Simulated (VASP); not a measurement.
**Cs3Hg: single point with LDA**

Crystal: Cs3Hg.

```
CELL_PARAMETERS angstrom
6.78354 0.00000 0.00000
0.00000 6.78354 0.00000
0.00000 0.00000 6.78354
ATOMIC_POSITIONS crystal
Cs 0.00000 0.50000 0.50000
Cs 0.50000 0.00000 0.50000
Cs 0.50000 0.50000 0.00000
Hg 0.00000 0.00000 0.00000
```

```json
{"Program": "VASP 6.6.1", "Task": "single point", "Functional": "LDA", "Potentials or basis": "VASP PAW LDA potentials, release 64 (Cs_sv, Hg)", "Cutoff": "520 eV", "k mesh": "4 × 4 × 4", "Occupations": "fermi-dirac, width 0.15 eV", "Spin": "no spin polarisation"}
```

```yaml
Pressure: -0.7 GPa
```

Levels at points of the mesh, in eV from the Fermi level:
```
           k point  band 16  band 17  band 18  band 19  band 20  band 21  band 22  band 23
(0.00, 0.00, 0.00)    -6.91    -6.91    -4.39    -1.03     0.83     0.83     1.18     1.18
(0.50, 0.00, 0.00)    -6.90    -6.90    -4.21    -1.08     0.37     0.69     0.69     0.98
(0.50, 0.50, 0.00)    -6.90    -6.90    -4.16    -0.36    -0.36     0.25     0.56     1.55
(0.50, 0.50, 0.50)    -6.90    -6.90    -4.20     0.26     0.26     0.26     0.55     0.55
```

Wall time 53 s on 1 thread of Intel(R) Xeon(R) Platinum 8488C (Sapphire Rapids), with other jobs on the host, peak memory 0.31 GiB.

Caveat: spin-orbit coupling is left out, which moves the levels of the heavy elements.
